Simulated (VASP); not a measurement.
**GeH4 on the (0 0 1) face of MoSe2**

Does GeH4 stick to the (0 0 1) face of MoSe2, and does it stay whole? The molecule starts over a bridge site, tilted. The start is a cell from a database of measured crystal structures.

Method: PBE with D3, no spin polarisation; plane waves and PAW (Se, Mo_sv), in the first sound run; inputs show where later runs differ, in VASP 6.6.1.

## 1. Set-up

The cell holds 12 atoms: 8 Se and 4 Mo. Its edges and angles: a = 6.584 Å, b = 6.584 Å, c = 23.403 Å, α = 90.0°, β = 90.0°, γ = 120.0°. It derives from MoSe2. the (0 0 1) slab of MoSe2, cut from the database cell. Vacuum lies along c.

Coordinates:

```cif
data_structure
_symmetry_space_group_name_H-M 'P 1'
_symmetry_Int_Tables_number 1
_cell_length_a 6.5840
_cell_length_b 6.5840
_cell_length_c 23.4033
_cell_angle_alpha 90.000
_cell_angle_beta 90.000
_cell_angle_gamma 120.000
_cell_volume 878.59
loop_
_atom_site_label
_atom_site_type_symbol
_atom_site_fract_x
_atom_site_fract_y
_atom_site_fract_z
_atom_site_occupancy
Se1 Se 0.66667 0.33333 0.35550 1
Se2 Se 0.66667 0.83333 0.35550 1
Se3 Se 0.16667 0.33333 0.35550 1
Se4 Se 0.16667 0.83333 0.35550 1
Se5 Se 0.66667 0.33333 0.49333 1
Se6 Se 0.66667 0.83333 0.49333 1
Se7 Se 0.16667 0.33333 0.49333 1
Se8 Se 0.16667 0.83333 0.49333 1
Mo9 Mo 0.50000 0.50000 0.42455 1
Mo10 Mo 0.50000 0.00000 0.42455 1
Mo11 Mo 0.00000 0.50000 0.42455 1
Mo12 Mo 0.00000 0.00000 0.42455 1
```

## 2. Surface relaxation

The free atoms relax, while those held by selective dynamics keep their cut positions.

INCAR

```
SYSTEM = MoSe2
PREC = Normal
ENCUT = 320
EDIFF = 1E-05
NELM = 120
ISMEAR = 0
SIGMA = 0.05
LREAL = Auto
ALGO = Fast
GGA = PE
IVDW = 11
NBANDS = 64
LORBIT = 11
LWAVE = .FALSE.
LCHARG = .FALSE.
NCORE = 4
IBRION = 2
NSW = 40
ISIF = 2
EDIFFG = -0.03
POTIM = 0.4
MAXMIX = 40
IDIPOL = 3
LDIPOL = .TRUE.
DIPOL = 0.5 0.5 0.424
```

POSCAR

```
MoSe2
1.0
    6.5840037852      0.0000000000      0.0000000000
   -3.2920018926      5.7019145366      0.0000000000
    0.0000000000      0.0000000000     23.4033359994
Se Mo
8 4
Selective dynamics
Direct
    0.6666666700      0.3333333300      0.3555048700  F F F
    0.6666666700      0.8333333300      0.3555048700  F F F
    0.1666666700      0.3333333300      0.3555048700  F F F
    0.1666666700      0.8333333300      0.3555048700  F F F
    0.6666666700      0.3333333300      0.4933286400  T T T
    0.6666666700      0.8333333300      0.4933286400  T T T
    0.1666666700      0.3333333300      0.4933286400  T T T
    0.1666666700      0.8333333300      0.4933286400  T T T
    0.5000000000      0.5000000000      0.4245548600  T T T
    0.5000000000      0.0000000000      0.4245548600  T T T
    0.0000000000      0.5000000000      0.4245548600  T T T
    0.0000000000      0.0000000000      0.4245548600  T T T
```

KPOINTS

```
Automatic mesh
0
Gamma
3 3 1
0 0 0
```

PAW data sets: Se and Mo_sv (PBE family, release 64).

Run with:

```
> mpirun -np 4 vasp_std
```

Planned after this: vacuum level and density of states; the free molecule; relaxing the adsorbed molecule; potential and states with the molecule; derived quantities; slab, other settings.

**Question.** What will these runs give for the shortest molecule-surface distance?

GeH4 binds by 0.26 eV, with H-Se at 3.01 Å as the closest contact. At the end the adsorbate's closest contact with the slab is H-Se at 3.01 Å, 1.40 Å to the side of the slab's atom, and its lowest atom lies 2.66 Å above the highest atom of the slab. The most stretched bond, Ge-H, goes from 1.54 Å in the free molecule to 1.54 Å, so the molecule stays whole. The closest contact is 1.99 times the sum of the covalent radii, too long for a chemical bond.

| Property | Result |
| --- | --- |
| adsorption energy | -0.255 eV |
| shortest molecule-surface distance | 3.01 Å |
| nearest pair | H-Se |

All runs with the molecule are without spin. The energy includes any attraction or repulsion between the molecule and its images. The energy holds no zero-point or thermal part and belongs to this coverage, this thin slab and the geometry reached, which no test shows to be a minimum. The cell in the plane was kept as given and was not relaxed here. The slab is a single thin layer, with no crystal below it.

Measured cost of this study's runs, whether or not they are used above (VASP, PBE with dispersion, cutoff 320 eV), all on 4 MPI ranks of Intel Xeon 6975P-C (Granite Rapids), shared host:

| run | formula | atoms | k-mesh | wall time |
| --- | --- | --- | --- | --- |
| relaxation of atoms | MoSe2 | 12 | 3×3×1 | 23 s |
| SCF and DOS | MoSe2 | 12 | 3×3×1 | 14 s |
| relaxation of atoms | GeH4 | 5 | 1×1×1 | 8.8 s |
| relaxation of atoms | GeMo4H4Se8 | 17 | 3×3×1 | 5.6 min |
| SCF and DOS | GeMo4H4Se8 | 17 | 3×3×1 | 31 s |

[Lines on the potential files, build, host, timing and source positions are cut from VASP's logs without a mark.]

[Logs are printed without paths, hosts, clocks, repeated set-up lines and the standing remarks that a program may print on its own settings, such as how far it seeks lower states.]

[Hosts, paths, dates, database ids (printed as entryN), source tags and the programs' standing remarks are cut or masked in the printed files.]

[Runs that stopped without an error message from VASP are left out.]

[In band tables of VASP the shares of atoms and orbitals are scaled to a sum of 1 inside the atoms' spheres.]
